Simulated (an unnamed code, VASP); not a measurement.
# PrO2: VASP beside the unnamed code

Aim: how closely do two programs agree when they are given the same cell, functional and k mesh?

Program: the unnamed code. Level of theory: plane waves, with VASP 6.6.1 beside it; band structure at LDA and band structure at PBE. Results are calculated unless marked as measured.

The database entry behind the starting cell differs from later determinations by our own check (about 0.2 % long), so it need not match the best structure at ambient conditions.

In doubt: warnings of the run leave room for a lower electronic state, so energies may not be the lowest and differences between runs may mislead; a part-filled 4f shell, where there is one, can sit in one of many states, so energies may not be the lowest and differences between runs may mislead; derivatives with an open 4f shell can jump between states, which bears on forces and vibrations.

## (1) Starting point

It takes space group Fm-3m (No. 225, cubic). Conventional cell: a = 5.402 Å, b = 5.402 Å, c = 5.402 Å, α = 90.00°, β = 90.00°, γ = 90.00°. Nearest to Pr lie 8 O at 2.34 Å. Nearest to O lie 4 Pr at 2.34 Å. Farther neighbours and most contacts between anions are not listed.

Coordinates:

```cif
data_structure
_symmetry_space_group_name_H-M 'P 1'
_symmetry_Int_Tables_number 1
_cell_length_a 3.8198
_cell_length_b 3.8198
_cell_length_c 7.6396
_cell_angle_alpha 60.000
_cell_angle_beta 60.000
_cell_angle_gamma 60.000
_cell_volume 78.82
loop_
_atom_site_label
_atom_site_type_symbol
_atom_site_fract_x
_atom_site_fract_y
_atom_site_fract_z
_atom_site_occupancy
Pr1 Pr 0.00000 0.00000 0.00000 1
Pr2 Pr 0.00000 0.00000 0.50000 1
O3 O 0.75000 0.75000 0.37500 1
O4 O 0.75000 0.75000 0.87500 1
O5 O 0.25000 0.25000 0.12500 1
O6 O 0.25000 0.25000 0.62500 1
```

## (2) VASP: band structure, LDA

A single point gives forces, pressure and levels at one fixed geometry, so differences don't come from the geometry; what else differs is listed under the comparison.

Lines of VASP's logs that name or quote its potential files are left out.

The input, INCAR:

```
SYSTEM = PrO2
PREC = Accurate
ENCUT = 460
EDIFF = 1E-06
NELM = 150
ISMEAR = 0
SIGMA = 0.03
LREAL = .FALSE.
ALGO = Normal
GGA = CA
NBANDS = 44
ISPIN = 2
MAGMOM = 2 -2 0 0 0 0
LMAXMIX = 6
AMIX = 0.2
BMIX = 1E-04
AMIX_MAG = 0.8
BMIX_MAG = 1E-04
LORBIT = 11
LWAVE = .FALSE.
LCHARG = .FALSE.
KPAR = 4
```

The input, POSCAR:

```
PrO2
1.0
    0.0000000000      2.7010000000      2.7010000000
    2.7010000000      0.0000000000      2.7010000000
    5.4020000000      5.4020000000      0.0000000000
Pr O
2 4
Direct
    0.0000000000      0.0000000000      0.0000000000
    0.0000000000      0.0000000000      0.5000000000
    0.7500000000      0.7500000000      0.3750000000
    0.7500000000      0.7500000000      0.8750000000
    0.2500000000      0.2500000000      0.1250000000
    0.2500000000      0.2500000000      0.6250000000
```

The input, KPOINTS:

```
Automatic mesh
0
Gamma
8 8 8
0 0 0
```

The input, KPOINTS_OPT:

```
Line mode
8
Line-mode
Reciprocal
  0.00000000   0.00000000   0.00000000 GAMMA
  0.00000000   0.50000000   0.50000000 L

  0.00000000   0.50000000   0.50000000 L
 -0.37500000   0.31250000   0.12500000 B1

 -0.31250000   0.31250000   0.50000000 B
  0.00000000   0.00000000   0.50000000 Z

  0.00000000   0.00000000   0.50000000 Z
  0.00000000   0.00000000   0.00000000 GAMMA

  0.00000000   0.00000000   0.00000000 GAMMA
 -0.34375000   0.34375000   0.00000000 X

 -0.34375000   0.31250000   0.31250000 Q
 -0.50000000   0.00000000   0.00000000 F

 -0.50000000   0.00000000   0.00000000 F
 -0.46875000   0.00000000   0.18750000 P1

 -0.46875000   0.00000000   0.18750000 P1
  0.00000000   0.00000000   0.50000000 Z

  0.00000000   0.50000000   0.50000000 L
  0.00000000   0.46875000   0.81250000 P
```

The projector-augmented-wave data sets are Pr and O (PBE family, release 64).

Started as:

```bash
mpirun -np 4 vasp_std
```

Numbers of over 12 decimals in the logs are rounded to 6 here.

The program printed:

```text
[banner, memory and clock lines left out]
running    4 mpi-ranks, on    1 nodes
 distrk:  each k-point on    1 cores,    4 groups
 distr:  one band on    1 cores,    1 groups

 POSCAR found type information on POSCAR PrO
 POSCAR found :  2 types and       6 ions
|                                                                             |
|               ----> ADVICE to this user running VASP <----                  |
|                                                                             |
|     You enforced a specific xc type in the INCAR file but a different       |
|     [... a line on the potential file left out ...]
|     I HOPE YOU KNOW WHAT YOU ARE DOING!                                     |
|                                                                             |

 LDA part: xc-table for (Slater(with rela. corr.)+CA(PZ))
 , standard interpolation
 POSCAR, INCAR and KPOINTS ok, starting setup
 FFT: planning ... GRIDC
 FFT: planning ... GRID_SOFT
 FFT: planning ... GRID
 WAVECAR not read
 entering main loop
       N       E                     dE             d eps       ncg     rms          rms(c)
DAV:   1     0.536620061272E+03    0.53662E+03   -0.18513E+04 15476   0.228E+03
DAV:   2     0.466995973407E+02   -0.48992E+03   -0.41717E+03 15236   0.396E+02
DAV:   3    -0.655284554453E+02   -0.11223E+03   -0.10086E+03 18552   0.208E+02
DAV:   4    -0.735625166570E+02   -0.80341E+01   -0.77194E+01 20292   0.658E+01
DAV:   5    -0.741436979096E+02   -0.58118E+00   -0.57652E+00 21624   0.150E+01    0.631E+01
DAV:   6    -0.553440210568E+02    0.18800E+02   -0.99336E+01 19572   0.705E+01    0.766E+01
DAV:   7    -0.556699447956E+02   -0.32592E+00   -0.48214E+00 20976   0.228E+01    0.909E+01
DAV:   8    -0.589559761373E+02   -0.32860E+01   -0.74682E+00 18624   0.524E+01    0.120E+02
DAV:   9    -0.590431366274E+02   -0.87160E-01   -0.70267E-01 14456   0.398E+00    0.116E+02
DAV:  10    -0.559620299220E+02    0.30811E+01   -0.53436E+00 19368   0.240E+01    0.100E+02
DAV:  11    -0.559538508086E+02    0.81791E-02   -0.12196E+00 20168   0.567E+00    0.127E+02
DAV:  12    -0.567408309753E+02   -0.78698E+00   -0.34428E+00 20888   0.206E+01    0.142E+02
DAV:  13    -0.580210413512E+02   -0.12802E+01   -0.26356E+00 18796   0.452E+01    0.175E+02
DAV:  14    -0.587197364708E+02   -0.69870E+00   -0.74471E-01 18980   0.746E+00    0.188E+02
[...]
DAV:  62    -0.555209612908E+02    0.32874E-04   -0.78108E-04 20868   0.184E-01    0.938E-01
DAV:  63    -0.555210100776E+02   -0.48787E-04   -0.96383E-05 22256   0.762E-02    0.532E-01
DAV:  64    -0.555210452316E+02   -0.35154E-04   -0.20455E-05 15808   0.300E-02    0.391E-01
DAV:  65    -0.555210620744E+02   -0.16843E-04   -0.37475E-05 18792   0.423E-02    0.249E-01
DAV:  66    -0.555210895755E+02   -0.27501E-04   -0.46025E-05 17840   0.693E-02    0.151E-01
DAV:  67    -0.555210880917E+02    0.14838E-05   -0.30127E-05 16384   0.436E-02    0.463E-02
DAV:  68    -0.555210894669E+02   -0.13752E-05   -0.95215E-06 10288   0.218E-02    0.635E-02
DAV:  69    -0.555210892695E+02    0.19741E-06   -0.15858E-06  7608   0.126E-02
   1 F= -.55521089E+02 E0= -.55512753E+02  d E =-.166723E-01  mag=    -0.0000
 Start KPOINTS_OPT (optional k-point list driver)
k-point batch [1-65\72]
       N       E                     dE             ncg
DAV:   1     0.169142016651E+05   -0.53450E+05    15528
DAV:   2    -0.103138731572E+05   -0.27228E+05    14900
DAV:   3    -0.165164361462E+05   -0.62026E+04    17676
DAV:   4    -0.171768127683E+05   -0.66038E+03    19748
DAV:   5    -0.172240639809E+05   -0.47251E+02    21408
DAV:   6    -0.172281076066E+05   -0.40436E+01    20168
DAV:   7    -0.172284933897E+05   -0.38578E+00    21832
DAV:   8    -0.172285348959E+05   -0.41506E-01    21456
DAV:   9    -0.172285388384E+05   -0.39425E-02    21880
DAV:  10    -0.172285392875E+05   -0.44907E-03    21072
DAV:  11    -0.172285393410E+05   -0.53469E-04    15960
DAV:  12    -0.172285393474E+05   -0.64229E-05    11472
DAV:  13    -0.172285393487E+05   -0.13030E-05    10472
DAV:  14    -0.172285393492E+05   -0.56520E-06     9192
k-point batch [66-72\72]
       N       E                     dE             ncg
DAV:   1     0.673328330724E+05   -0.89184E+04     1656
DAV:   2     0.644348928373E+05   -0.28979E+04     1640
DAV:   3     0.637770235798E+05   -0.65787E+03     1888
DAV:   4     0.637043927911E+05   -0.72631E+02     2128
DAV:   5     0.636989984616E+05   -0.53943E+01     2320
DAV:   6     0.636985543171E+05   -0.44414E+00     2256
DAV:   7     0.636985026464E+05   -0.51671E-01     2376
DAV:   8     0.636984968095E+05   -0.58370E-02     2328
DAV:   9     0.636984961604E+05   -0.64907E-03     2384
DAV:  10     0.636984960901E+05   -0.70298E-04     2328
DAV:  11     0.636984960813E+05   -0.88371E-05     1976
DAV:  12     0.636984960803E+05   -0.10192E-05     1248
DAV:  13     0.636984960801E+05   -0.20246E-06     1192
```

OUTCAR, selected parts (step 2):

```text
ion  position               nearest neighbor table
   1  0.000  0.000  0.000-   4 2.34   4 2.34   3 2.34   4 2.34   5 2.34   6 2.34   5 2.34   5 2.34

  LATTYP: Found a trigonal (rhomboedric) cell.
 ALAT       =     6.6160717953
 COS(alpha) =     0.8333333333

 Subroutine GETGRP returns: Found 12 space group operations
 (whereof 12 operations were pure point group operations)

The static configuration has the point symmetry D_3d.

 Found     65 irreducible k-points:

   k-points           NKPTS =     65   k-points in BZ     NKDIM =     65   number of bands    NBANDS=     44

   dimension x,y,z NGX =    28 NGY =   28 NGZ =   54
   dimension x,y,z NGXF=    56 NGYF=   56 NGZF=  108

   ENCUT  =  460.0 eV  33.81 Ry    5.81 a.u.   6.68  6.68 13.36*2*pi/ulx,y,z

   NELECT =      50.0000    total number of electrons

 k-points in reciprocal lattice and weights: Automatic mesh
   0.00000000  0.00000000  0.00000000       0.002
   0.12500000  0.00000000  0.00000000       0.012
   0.25000000  0.00000000  0.00000000       0.012
   0.37500000  0.00000000  0.00000000       0.012
   0.50000000  0.00000000  0.00000000       0.006
   0.12500000  0.12500000  0.00000000       0.012
   0.25000000  0.12500000  0.00000000       0.023
   0.37500000  0.12500000  0.00000000       0.023
   0.50000000  0.12500000  0.00000000       0.023
[...]
0.00000000  0.00000000  0.50000000       0.002
   0.50000000  0.00000000  0.50000000       0.006

 average (electrostatic) potential at core
       1 -74.3703       2 -74.3703       3 -68.7178       4 -68.7178       5 -68.7178
       6 -68.7178

 E-fermi :   5.6739

 spin component 1
 k-point     1 :       0.0000    0.0000    0.0000
  band No.  band energies     occupation
    ...
     20       3.4072      1.00000
     21       3.4072      1.00000
     22       3.6077      1.00000
     23       3.6314      1.00000
     24       3.6314      1.00000
     25       5.6933      0.18017
     26       5.7247      0.00832
     27       5.7247      0.00831
     28       5.7580      0.00004
     29       6.1550      0.00000
    ...

 k-point     2 :       0.1250    0.0000    0.0000
  band No.  band energies     occupation
    ...
     20       3.4404      1.00000
     21       3.4791      1.00000
     22       3.5558      1.00000
     23       3.5769      1.00000
     24       3.7812      1.00000
     25       5.7204      0.01423
     26       5.7242      0.00888
     27       5.7389      0.00109
     28       5.7570      0.00005
     29       6.1030      0.00000
    ...

 k-point     3 :       0.2500    0.0000    0.0000
  band No.  band energies     occupation
    ...
     20       3.2201      1.00000
     21       3.4475      1.00000
     22       3.4543      1.00000
     23       3.5268      1.00000
     24       3.9433      1.00000
     25       5.7056      0.06781
     26       5.7336      0.00245
     27       5.7605      0.00002
     28       5.8031      0.00000
     29       5.9322      0.00000
    ...

 k-point     4 :       0.3750    0.0000    0.0000
  band No.  band energies     occupation
    ...
     21       3.4053      1.00000
     22       3.4627      1.00000
     23       3.5544      1.00000
     24       3.7568      1.00000
     25       5.6544      0.82175
     26       5.6865      0.27746
     27       5.7001      0.10847
     28       5.7666      0.00001
     29       5.9013      0.00000
     30       6.0140      0.00000
    ...

 k-point     5 :       0.5000    0.0000    0.0000
  band No.  band energies     occupation
    ...
     22       3.5024      1.00000
     23       3.5134      1.00000
     24       3.6156      1.00000
     25       5.5979      0.99983
     26       5.6034      0.99956
     27       5.6754      0.47289
     28       5.7608      0.00002
     29       5.9354      0.00000
     30       6.0208      0.00000
     31       6.3409      0.00000
    ...

 k-point     6 :       0.1250    0.1250    0.0000
  band No.  band energies     occupation
    ...
     20       3.0361      1.00000
     21       3.1951      1.00000
     22       3.7297      1.00000
     23       3.7444      1.00000
     24       3.9229      1.00000
     25       5.7132      0.03200
     26       5.7231      0.01021
     27       5.7564      0.00005
     28       5.7715      0.00000
     29       6.1129      0.00000
    ...

  Total       -4.6479341     -4.6479341     -4.6479341     -0.0536480      0.0536480      0.0536480
  in kB      -94.4793288    -94.4793288    -94.4793288     -1.0905120      1.0905120      1.0905120
  external PRESSURE =     -94.4793288 kB  Pullay stress =       0.0000000 kB

  energy-cutoff  :      460.00
  volume of cell :       78.82
      direct lattice vectors                 reciprocal lattice vectors
     0.000000000  2.701000000  2.701000000    -0.185116623  0.185116623  0.185116623
     2.701000000  0.000000000  2.701000000     0.185116623 -0.185116623  0.185116623
     5.402000000  5.402000000  0.000000000     0.092558312  0.092558312 -0.092558312

 POSITION                                       TOTAL-FORCE (eV/Angst)
 -----------------------------------------------------------------------------------
      0.00000      0.00000      0.00000         0.000000     -0.000000     -0.000000
      2.70100      2.70100      0.00000         0.000000     -0.000000     -0.000000
      4.05150      4.05150      4.05150        -0.013855     -0.013855      0.013855
      6.75250      6.75250      4.05150        -0.013855     -0.013855      0.013855
      1.35050      1.35050      1.35050         0.013855      0.013855     -0.013855
      4.05150      4.05150      1.35050         0.013855      0.013855     -0.013855
 -----------------------------------------------------------------------------------
    total drift:                                0.000000      0.000000      0.000000

  FREE ENERGIE OF THE ION-ELECTRON SYSTEM (eV)
  ---------------------------------------------------
  free  energy   TOTEN  =       -55.5210892695 eV

  energy  without entropy=      -55.5044169656  energy(sigma->0) =      -55.51275312

 total charge
# of ion       s       p       d       f       tot
--------------------------------------------------
    1        1.942   5.376   0.585   1.862   9.765
    2        1.942   5.376   0.585   1.862   9.765
    3        1.573   3.403   0.000   0.000   4.975
    4        1.573   3.403   0.000   0.000   4.975
    5        1.573   3.403   0.000   0.000   4.975
    6        1.573   3.403   0.000   0.000   4.975
--------------------------------------------------
tot         10.175  24.363   1.170   3.725  39.432

 magnetization (x)
# of ion       s       p       d       f       tot
--------------------------------------------------
    1       -0.004  -0.018   0.010   1.107   1.094
    2        0.004   0.018  -0.010  -1.107  -1.094
    3        0.001   0.038   0.000   0.000   0.039
    4       -0.001  -0.038   0.000   0.000  -0.039
    5       -0.001  -0.038   0.000   0.000  -0.039
    6        0.001   0.038   0.000   0.000   0.039
--------------------------------------------------
tot          0.000   0.000   0.000   0.000   0.000

[... 1 further part left out ...]
```

Without U or exact exchange, f electrons of an open shell come out too delocalised. The PAW data sets were made with PBE, a small mismatch for LDA. Oxides and halides of Pr are often magnetic insulators, and a metal at this level, without U or exact exchange, may be an artefact.

(Part 1 of 3 ends here.)

[Lines on the potential files, build, host, timing and source positions are cut from VASP's logs without a mark.]

[Logs are printed without paths, hosts, clocks, repeated set-up lines and the standing remarks that a program may print on its own settings, such as how far it seeks lower states.]

[Hosts, paths, dates, database ids (printed as entryN), source tags and the programs' standing remarks are cut or masked in the printed files.]
